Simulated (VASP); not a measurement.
# Ti2Ga (P6_3/mmc) in VASP: single point with LDA

Aim: the single point of Ti2Ga with LDA.

Program: VASP 6.6.1. These are calculated values, not measurements. Logs are shortened: lines on timing, memory, paths and dates and some standing lists are left out, and cuts for length are marked.

## 1. The cell of the first run

It takes space group P6_3/mmc (No. 194, hexagonal). The conventional cell has a = 4.530 Å, b = 4.530 Å, c = 5.470 Å, α = 90.00°, β = 90.00°, γ = 120.00°. Within 3.4 Å of Ti (site symmetry -6m2) lie 5 Ga at 2.62 to 2.74 Å and 6 Ti at 2.95 Å. Ti (site symmetry -3m) has 8 Ti at 2.74 to 2.95 Å and 6 Ga at 2.95 Å within 3.6 Å. Within 3.4 Å of Ga (site symmetry -6m2) lie 11 Ti at 2.62 to 2.95 Å.

## 2. Single point, LDA

Contents of INCAR:

```
PREC = Accurate
ENCUT = 520
EDIFF = 1E-7
ISMEAR = 0
SIGMA = 0.1
LREAL = False
LASPH = True
NELM = 100
ALGO = Normal
ISIF = 2
LWAVE = False
LCHARG = False
NBANDS = 46
```

Contents of KPOINTS:

```
Automatic mesh
0
Gamma
  9 9 8
```

Contents of POSCAR:

```
Ti2Ga
1.0
    4.5299052253      0.0000000000      0.0000000000
   -2.2649526126      3.9230130019      0.0000000000
    0.0000000000      0.0000000000      5.4701599674
Ti Ga
4 2
Direct
    0.3333333333      0.6666666667      0.7500000000
    0.6666666667      0.3333333333      0.2500000000
    0.0000000000      0.0000000000      0.0000000000
    0.0000000000      0.0000000000      0.5000000000
    0.3333333333      0.6666666667      0.2500000000
    0.6666666667      0.3333333333      0.7500000000
```

Potentials or basis: VASP PAW LDA potentials, release 64 (Ti_sv, Ga_d).

Command:

```console
$ cat potpaw_LDA.64/Ti_sv/POTCAR potpaw_LDA.64/Ga_d/POTCAR > POTCAR
$ mpirun -np 1 vasp_std > vasp.out
```

OUTCAR:

```text
PREC = Accurate
   ENCUT = 520
   EDIFF = 1E-7
   ISMEAR = 0
   LREAL = False
   LASPH = True
   NELM = 100
   ISIF = 2

 ion  position               nearest neighbor table
   1  0.333  0.667  0.750-   6 2.62   6 2.62   6 2.62   5 2.74   5 2.74
   2  0.667  0.333  0.250-   5 2.62   5 2.62   5 2.62   6 2.74   6 2.74
   3  0.000  0.000  0.000-   4 2.74   4 2.74
   4  0.000  0.000  0.500-   3 2.74   3 2.74
   5  0.333  0.667  0.250-   2 2.62   2 2.62   2 2.62   1 2.74   1 2.74
   6  0.667  0.333  0.750-   1 2.62   1 2.62   1 2.62   2 2.74   2 2.74

  LATTYP: Found a hexagonal cell.
 ALAT       =     4.5299052253
 C/A-ratio  =     1.2075660958

  Lattice vectors:

 A1 = (   4.5299052253,   0.0000000000,   0.0000000000)
 A2 = (  -2.2649526126,   3.9230130019,   0.0000000000)
 A3 = (   0.0000000000,   0.0000000000,   5.4701599674)

Analysis of symmetry for initial positions (statically):
=====================================================================
 Subroutine PRICEL returns:
 Original cell was already a primitive cell.

 Routine SETGRP: Setting up the symmetry group for a
 hexagonal supercell.

 Subroutine GETGRP returns: Found 24 space group operations
 (whereof 12 operations were pure point group operations)
 out of a pool of 24 trial point group operations.

The static configuration has the point symmetry D_3d.
 The point group associated with its full space group is D_6h.

Analysis of symmetry for dynamics (positions and initial velocities):
=====================================================================
 Subroutine PRICEL returns:
 Original cell was already a primitive cell.

 Routine SETGRP: Setting up the symmetry group for a
 hexagonal supercell.

 Subroutine GETGRP returns: Found 24 space group operations
 (whereof 12 operations were pure point group operations)
 out of a pool of 24 trial point group operations.

The dynamic configuration has the point symmetry D_3d.
 The point group associated with its full space group is D_6h.

 Subroutine INISYM returns: Found 24 space group operations
 (whereof 12 operations are pure point group operations),
 and found     1 'primitive' translations

----------------------------------------------------------------------------------------
[... 100 lines left out ...]
   NELM   =    100;   NELMIN=  2; NELMDL= -5     # of ELM steps
   EDIFF  = 0.1E-06   stopping-criterion for ELM
   LREAL  =      F    real-space projection
   EDIFFG = 0.1E-05   stopping-criterion for IOM
   NSW    =      0    number of steps for IOM
   IBRION =     -1    ionic relax: 0-MD 1-quasi-New 2-CG
   NFREE  =      0    steps in history (QN), initial steepest desc. (CG)
   ISIF   =      2    stress and relaxation
   ISYM   =      2    0-nonsym 1-usesym 2-fastsym
   POTIM  = 0.5000    time-step for ionic-motion
   TEBEG  =    0.0;   TEEND  =   0.0 temperature during run
   PSTRESS=    0.0 pullay stress
   NELECT =      74.0000    total number of electrons
   NUPDOWN=      -1.0000    fix difference up-down
   EMIN   =  10.00;   EMAX   =-10.00  energy-range for DOS
   EFERMI =   0.00;   METHOD = LEGACY
   ISMEAR =     0;   SIGMA  =   0.10  broadening in eV -4-tet -1-fermi 0-gaus
   EFERMI_NEDOS =   21; number of points for ismear=-14 and -15
   IALGO  =     38    algorithm
   IMIX   =      4    mixing-type and parameters
     AMIX     =   0.40;   BMIX     =  1.00
     AMIX_MAG =   1.60;   BMIX_MAG =  1.00
  volume/ion in A,a.u.               =      16.20       109.33
  Fermi-wavevector in a.u.,A,eV,Ry     =   1.494798  2.824758 30.401135  2.234420
  Thomas-Fermi vector in A             =   2.607025
   LORBIT       =      0    0 simple, 1 ext, 2 COOP (PROOUT), +10 PAW based schemes
   GGA     = CA    functional components
   LHFCALC =     F    Hartree Fock is set to
   AEXX    =    0.0000 exact exchange contribution
   IVDW    =     0    specifies the selected vdW correction
   LEPSILON=     F    determine dielectric tensor
   LRPA    =     F    only Hartree local field effects (RPA)
 non-spin polarized calculation
 Gauss-broadening in eV      SIGMA  =   0.10
  energy-cutoff  :      520.00
  volume of cell :       97.21
 maximum number of plane-waves:      2654
 NGX is ok and might be reduce to    36
   NGX = 17   NGY = 17   NGZ = 21

 number of electron      73.9999974 magnetization

 Free energy of the ion-electron system (eV)
  ---------------------------------------------------
  ext. energy  EPLUGINS =         0.00000000
  ---------------------------------------------------
  free energy    TOTEN  =       -44.02043184 eV

  energy without entropy =      -43.98365409  energy(sigma->0) =      -44.00204297

 E-fermi :   7.8251     XC(G=0): -12.1286

 val. band max:        7.8219231623   @ k =   0.3333   0.3333   0.5000
 cond. band min:       7.8299897694   @ k =   0.2222   0.2222   0.1250
 fundamental gap:      0.0080666071
 Fermi energy:         7.8250878041

 k-point     1 :       0.0000    0.0000    0.0000
  band No.  band energies     occupation
      1     -48.1501      2.00000
      2     -48.1190      2.00000
      3     -48.0118      2.00000
      4     -47.9531      2.00000
      5     -24.9588      2.00000
      6     -24.8805      2.00000
[... 1165 lines left out ...]
     45       9.7049      0.00000
     46       9.9968      0.00000

 [... further k-points ...]

------------------------ aborting loop because EDIFF is reached ----------------------------------------

  FORCE on cell =-STRESS in cart. coord.  units (eV):
  Direction    XX          YY          ZZ          XY          YZ          ZX
  --------------------------------------------------------------------------------------
  -------------------------------------------------------------------------------------
  Total       -5.2343843     -5.2343843     -5.4676764     -0.0000000      0.0000000      0.0000000
  in kB      -86.2714890    -86.2714890    -90.1165367     -0.0000000      0.0000000      0.0000000
  external PRESSURE =     -87.5531716 kB  Pullay stress =       0.0000000 kB

 VOLUME and BASIS-vectors are now :
 -----------------------------------------------------------------------------
  energy-cutoff  :      520.00
  volume of cell :       97.21
      direct lattice vectors                 reciprocal lattice vectors
     4.529905225  0.000000000  0.000000000     0.220755170  0.127453057  0.000000000
    -2.264952613  3.923013002  0.000000000     0.000000000  0.254906114  0.000000000
     0.000000000  0.000000000  5.470159967     0.000000000  0.000000000  0.182810010

 POSITION                                       TOTAL-FORCE (eV/Angst)
 -----------------------------------------------------------------------------------
     -0.00000      2.61534      4.10262        -0.000000      0.000000      0.000000
      2.26495      1.30767      1.36754         0.000000     -0.000000      0.000000
      0.00000      0.00000      0.00000         0.000000     -0.000000      0.000000
      0.00000      0.00000      2.73508         0.000000     -0.000000      0.000000
     -0.00000      2.61534      1.36754        -0.000000      0.000000      0.000000
      2.26495      1.30767      4.10262         0.000000     -0.000000      0.000000
 -----------------------------------------------------------------------------------
    total drift:                                0.000000     -0.000000      0.000000

  FREE ENERGIE OF THE ION-ELECTRON SYSTEM (eV)
  ---------------------------------------------------
  free  energy   TOTEN  =       -44.0204318425 eV

  energy  without entropy=      -43.9836540943  energy(sigma->0) =      -44.00204297
```

stdout:

```text
POSCAR found type information on POSCAR TiGa
 POSCAR found :  2 types and       6 ions
 scaLAPACK will be used
 LDA part: xc-table for (Slater(with rela. corr.)+CA(PZ))
 , standard interpolation
 POSCAR, INCAR and KPOINTS ok, starting setup
 FFT: planning ... GRIDC
 FFT: planning ... GRID_SOFT
 FFT: planning ... GRID
 WAVECAR not read
 entering main loop
```

It took 2.5 min on 1 thread of Intel Xeon 6975P-C (Granite Rapids), shared host; peak memory 0.33 GiB.

Results:

```
Free energy            : -44.0204 eV
Pressure               : -8.8 GPa
Band gap on the k mesh : zero (band 37 reaches 8.11 eV, above the bottom of band 38 at 7.29 eV)
```

Levels at points of the mesh, in eV from the Fermi level:
```
           k point  band 33  band 34  band 35  band 36  band 37  band 38  band 39  band 40  band 41  band 42
(0.00, 0.00, 0.00)    -1.07    -1.07    -0.86    -0.86    -0.53    -0.53     1.40     1.40     1.71     2.44
(0.00, 0.00, 0.50)    -1.57    -1.57    -0.36    -0.36    -0.36    -0.36     1.23     1.23     2.22     2.22
```
